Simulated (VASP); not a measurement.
# Ga3Mo (I4/mmm) in VASP: single point with PBE

Aim: the single point of Ga3Mo with PBE.

All numbers are computed with VASP 6.6.1; they aren't measurements. Logs are shortened: lines on timing, memory, paths and dates and some standing lists are left out, and cuts for length are marked.

**1. The cell of the first run**

The structure is tetragonal, space group I4/mmm (No. 139). The conventional cell has a = 4.175 Å, b = 4.175 Å, c = 8.251 Å, α = 90.00°, β = 90.00°, γ = 90.00°. Ga (site symmetry -4m2) has 8 Ga at 2.93 to 2.95 Å and 4 Mo at 2.93 Å within 3.9 Å. Within 3.9 Å of Ga (site symmetry 4/mmm) lie 8 Ga at 2.93 Å and 4 Mo at 2.95 Å. Within 3.9 Å of Mo (site symmetry 4/mmm) lie 12 Ga at 2.93 to 2.95 Å.

**2. Single point, PBE (Ag replaced by Mo, lengths x 1.011, strained)**

Input file INCAR:

```
PREC = Accurate
ENCUT = 520
EDIFF = 1E-6
ISMEAR = 0
SIGMA = 0.1
LREAL = False
LASPH = True
NELM = 100
ALGO = Normal
ISIF = 2
LWAVE = False
LCHARG = False
GGA = PE
NBANDS = 34
```

Input file KPOINTS:

```
Automatic mesh
0
Gamma
  14 14 14
```

Input file POSCAR:

```
Ga3Mo
1.0
   -2.0875173624      2.0875173624      4.1253726624
    2.0875173624     -2.0875173624      4.1253726624
    2.0875173624      2.0875173624     -4.1253726624
Ga Mo
3 1
Direct
    0.7500000000      0.2500000000      0.5000000000
    0.2500000000      0.7500000000      0.5000000000
    0.5000000000      0.5000000000      0.0000000000
    0.0000000000      0.0000000000      0.0000000000
```

Potentials or basis: VASP PAW PBE potentials, release 64 (Ga_d, Mo_sv).

The run is started by

```bash
$ cat potpaw_PBE.64/Ga_d/POTCAR potpaw_PBE.64/Mo_sv/POTCAR > POTCAR
$ mpirun -np 1 vasp_std > vasp.out
```

OUTCAR:

```text
PREC = Accurate
   ENCUT = 520
   EDIFF = 1E-6
   ISMEAR = 0
   LREAL = False
   LASPH = True
   NELM = 100
   ISIF = 2
   GGA = PE

 ion  position               nearest neighbor table
   1  0.750  0.250  0.500-   4 2.93   4 2.93   4 2.93   4 2.93
   2  0.250  0.750  0.500-   4 2.93   4 2.93   4 2.93   4 2.93
   3  0.500  0.500  0.000-   4 2.95   4 2.95   4 2.95   4 2.95
   4  0.000  0.000  0.000-   1 2.93   2 2.93   1 2.93   2 2.93   1 2.93   2 2.93   1 2.93   2 2.93
                             3 2.95   3 2.95   3 2.95   3 2.95

  LATTYP: Found a body centered tetragonal cell.
 ALAT       =     4.1750347248
 C/A-ratio  =     1.9762099883

  Lattice vectors:

 A1 = (  -2.0875173624,   2.0875173624,   4.1253726624)
 A2 = (   2.0875173624,  -2.0875173624,   4.1253726624)
 A3 = (   2.0875173624,   2.0875173624,  -4.1253726624)

Analysis of symmetry for initial positions (statically):
=====================================================================
 Subroutine PRICEL returns:
 Original cell was already a primitive cell.

 Routine SETGRP: Setting up the symmetry group for a
 body centered tetragonal supercell.

 Subroutine GETGRP returns: Found 16 space group operations
 (whereof 16 operations were pure point group operations)
 out of a pool of 16 trial point group operations.

The static configuration has the point symmetry D_4h.

Analysis of symmetry for dynamics (positions and initial velocities):
=====================================================================
 Subroutine PRICEL returns:
 Original cell was already a primitive cell.

 Routine SETGRP: Setting up the symmetry group for a
 body centered tetragonal supercell.

 Subroutine GETGRP returns: Found 16 space group operations
 (whereof 16 operations were pure point group operations)
 out of a pool of 16 trial point group operations.

The dynamic configuration has the point symmetry D_4h.

 Subroutine INISYM returns: Found 16 space group operations
 (whereof 16 operations are pure point group operations),
 and found     1 'primitive' translations

----------------------------------------------------------------------------------------

                                     Primitive cell

  volume of cell :      71.9090

  direct lattice vectors                    reciprocal lattice vectors
    -2.087517362  2.087517362  4.125372662     0.000000000  0.239518966  0.121201172
     2.087517362 -2.087517362  4.125372662     0.239518966  0.000000000  0.121201172
     2.087517362  2.087517362 -4.125372662     0.239518966  0.239518966  0.000000000

  length of vectors
     5.072884493  5.072884493  5.072884493     0.268438185  0.268438185  0.338730970

  position of ions in fractional coordinates (direct lattice)
     0.750000000  0.250000000  0.500000000
     0.250000000  0.750000000  0.500000000
     0.500000000  0.500000000  0.000000000
     0.000000000  0.000000000  0.000000000

  ion indices of the primitive-cell ions
   primitive index   ion index
                 1           1
                 2           2
                 3           3
                 4           4

----------------------------------------------------------------------------------------

 KPOINTS: Automatic mesh

Automatic generation of k-mesh.
 Grid dimensions read from file:
 generate k-points for:   14   14   14

 Generating k-lattice:

  Cartesian coordinates                     Fractional coordinates (reciprocal lattice)
     0.000000000  0.017108498  0.008657227     0.071428571  0.000000000  0.000000000
     0.017108498  0.000000000  0.008657227     0.000000000  0.071428571  0.000000000
     0.017108498  0.017108498  0.000000000     0.000000000  0.000000000  0.071428571

  Length of vectors
     0.019174156  0.019174156  0.024195069

  Shift w.r.t. Gamma in fractional coordinates (k-lattice)
     0.000000000  0.000000000  0.000000000

 Subroutine IBZKPT returns following result:
 ===========================================

 Found    244 irreducible k-points:

 Following reciprocal coordinates:
            Coordinates               Weight
  0.000000  0.000000  0.000000      1.000000
  0.071429  0.000000  0.000000      8.000000
  0.142857 -0.000000  0.000000      8.000000
  0.214286  0.000000 -0.000000      8.000000
  0.285714  0.000000  0.000000      8.000000
  0.357143  0.000000 -0.000000      8.000000
[... 16 lines left out ...]
  0.214286  0.142857  0.000000     16.000000
  0.285714  0.142857 -0.000000     16.000000
 [... further k-points ...]
   k-points           NKPTS =    244   k-points in BZ     NKDIM =    244   number of bands    NBANDS=     34
   number of dos      NEDOS =    301   number of ions     NIONS =      4
   total plane-waves  NPLWV =  64000
   dimension x,y,z NGX =    40 NGY =   40 NGZ =   40
   dimension x,y,z NGXF=    80 NGYF=   80 NGZF=   80
   ions per type =               3   1
   NGX,Y,Z   is equivalent  to a cutoff of  13.11, 13.11, 13.11 a.u.
   NGXF,Y,Z  is equivalent  to a cutoff of  26.22, 26.22, 26.22 a.u.
 SYSTEM =  unknown system
   PREC   = accura    normal or accurate (medium, high low for compatibility)
   ISTART =      0    job   : 0-new  1-cont  2-samecut
   ICHARG =      2    charge: 1-file 2-atom 10-const
   ISPIN  =      1    spin polarized calculation?
   LNONCOLLINEAR =      F non collinear calculations
   LSORBIT =      F    spin-orbit coupling
   LASPH  =      T    aspherical Exc in radial PAW
   ENCUT  =  520.0 eV  38.22 Ry    6.18 a.u.   9.43  9.43  9.43*2*pi/ulx,y,z
   NELM   =    100;   NELMIN=  2; NELMDL= -5     # of ELM steps
   EDIFF  = 0.1E-05   stopping-criterion for ELM
   LREAL  =      F    real-space projection
   EDIFFG = 0.1E-04   stopping-criterion for IOM
   NSW    =      0    number of steps for IOM
   IBRION =     -1    ionic relax: 0-MD 1-quasi-New 2-CG
   NFREE  =      0    steps in history (QN), initial steepest desc. (CG)
   ISIF   =      2    stress and relaxation
   ISYM   =      2    0-nonsym 1-usesym 2-fastsym
   POTIM  = 0.5000    time-step for ionic-motion
   TEBEG  =    0.0;   TEEND  =   0.0 temperature during run
   PSTRESS=    0.0 pullay stress
   NELECT =      53.0000    total number of electrons
   NUPDOWN=      -1.0000    fix difference up-down
   EMIN   =  10.00;   EMAX   =-10.00  energy-range for DOS
   EFERMI =   0.00;   METHOD = LEGACY
   ISMEAR =     0;   SIGMA  =   0.10  broadening in eV -4-tet -1-fermi 0-gaus
   EFERMI_NEDOS =   21; number of points for ismear=-14 and -15
   IALGO  =     38    algorithm
   IMIX   =      4    mixing-type and parameters
     AMIX     =   0.40;   BMIX     =  1.00
     AMIX_MAG =   1.60;   BMIX_MAG =  1.00
  volume/ion in A,a.u.               =      17.98       121.32
  Fermi-wavevector in a.u.,A,eV,Ry     =   1.478787  2.794502 29.753375  2.186811
  Thomas-Fermi vector in A             =   2.593025
   LORBIT       =      0    0 simple, 1 ext, 2 COOP (PROOUT), +10 PAW based schemes
   GGA     = PE    functional components
   LHFCALC =     F    Hartree Fock is set to
   AEXX    =    0.0000 exact exchange contribution
   IVDW    =     0    specifies the selected vdW correction
   LEPSILON=     F    determine dielectric tensor
   LRPA    =     F    only Hartree local field effects (RPA)
 non-spin polarized calculation
 Gauss-broadening in eV      SIGMA  =   0.10
  energy-cutoff  :      520.00
  volume of cell :       71.91
 maximum number of plane-waves:      1959
 NGX is ok and might be reduce to    40
   NGX = 19   NGY = 19   NGZ = 19

 number of electron      53.0000016 magnetization

 Free energy of the ion-electron system (eV)
  ---------------------------------------------------
  ext. energy  EPLUGINS =         0.00000000
  ---------------------------------------------------
  free energy    TOTEN  =       -19.10076873 eV

  energy without entropy =      -19.08147274  energy(sigma->0) =      -19.09112074

 E-fermi :   7.1313     XC(G=0): -11.6167

 val. band max:        7.1309324206   @ k =   0.5000   0.0714   0.0000
 cond. band min:       7.1339302467   @ k =   0.2857   0.0714   0.0714
 fundamental gap:      0.0029978262
 Fermi energy:         7.1312625152

 k-point     1 :       0.0000    0.0000    0.0000
  band No.  band energies     occupation
      1     -53.8491      2.00000
      2     -27.9916      2.00000
      3     -27.9916      2.00000
      4     -27.7948      2.00000
      5      -8.0135      2.00000
      6      -7.9752      2.00000
[... 26 lines left out ...]
     33      10.5339      0.00000
     34      12.2011      0.00000

 k-point     2 :       0.0714    0.0000    0.0000
  band No.  band energies     occupation
      1     -53.8490      2.00000
      2     -27.9922      2.00000
      3     -27.9916      2.00000
      4     -27.7948      2.00000
      5      -8.0122      2.00000
      6      -7.9769      2.00000
[... 26 lines left out ...]
     33      11.1990      0.00000
     34      12.4481      0.00000

 k-point     3 :       0.1429   -0.0000    0.0000
  band No.  band energies     occupation
      1     -53.8490      2.00000
      2     -27.9939      2.00000
      3     -27.9915      2.00000
      4     -27.7948      2.00000
      5      -8.0090      2.00000
      6      -7.9815      2.00000
[... 26 lines left out ...]
     33      11.7543      0.00000
     34      12.6890      0.00000
[... 704 lines left out ...]
 k-point    23 :       0.2143    0.1429    0.0000
  band No.  band energies     occupation
      1     -53.8488      2.00000
      2     -27.9963      2.00000
      3     -27.9937      2.00000
      4     -27.7951      2.00000
      5      -8.0089      2.00000
      6      -7.9922      2.00000
[... 26 lines left out ...]
     33      11.9398      0.00000
     34      12.6528      0.00000

 k-point    24 :       0.2857    0.1429   -0.0000
  band No.  band energies     occupation
      1     -53.8488      2.00000
      2     -27.9990      2.00000
      3     -27.9935      2.00000
      4     -27.7951      2.00000
      5      -8.0081      2.00000
      6      -7.9967      2.00000
[... 26 lines left out ...]
     33      12.2774      0.00000
     34      13.2639      0.00000

 [... further k-points ...]

------------------------ aborting loop because EDIFF is reached ----------------------------------------

  FORCE on cell =-STRESS in cart. coord.  units (eV):
  Direction    XX          YY          ZZ          XY          YZ          ZX
  --------------------------------------------------------------------------------------
  -------------------------------------------------------------------------------------
  Total       -7.5717458     -7.5717458     -1.9608116      0.0000000     -0.0000000      0.0000000
  in kB     -168.7031684   -168.7031684    -43.6880919      0.0000000     -0.0000000      0.0000000
  external PRESSURE =    -127.0314763 kB  Pullay stress =       0.0000000 kB

 VOLUME and BASIS-vectors are now :
 -----------------------------------------------------------------------------
  energy-cutoff  :      520.00
  volume of cell :       71.91
      direct lattice vectors                 reciprocal lattice vectors
    -2.087517362  2.087517362  4.125372662     0.000000000  0.239518966  0.121201172
     2.087517362 -2.087517362  4.125372662     0.239518966  0.000000000  0.121201172
     2.087517362  2.087517362 -4.125372662     0.239518966  0.239518966  0.000000000

 POSITION                                       TOTAL-FORCE (eV/Angst)
 -----------------------------------------------------------------------------------
      0.00000      2.08752      2.06269         0.000000      0.000000     -0.000000
      2.08752      0.00000      2.06269        -0.000000     -0.000000      0.000000
      0.00000      0.00000      4.12537         0.000000     -0.000000      0.000000
      0.00000      0.00000      0.00000         0.000000     -0.000000      0.000000
 -----------------------------------------------------------------------------------
    total drift:                               -0.000000     -0.000000      0.000000

  FREE ENERGIE OF THE ION-ELECTRON SYSTEM (eV)
  ---------------------------------------------------
  free  energy   TOTEN  =       -19.1007687307 eV

  energy  without entropy=      -19.0814727437  energy(sigma->0) =      -19.09112074
```

It took 11 min on 1 thread of Intel Xeon Platinum 8488C (Sapphire Rapids), shared host; peak memory 0.61 GiB.

What came out:

```
Free energy            : -19.1008 eV
Pressure               : -12.7 GPa
Band gap on the k mesh : zero (an odd number of electrons rules out a gap without spin polarisation)
```

Caveat: the cell differs from its parent crystal (Ag replaced by Mo, lengths x 1.011, strained); the stress differs along the axes, from -17 to -4 GPa.
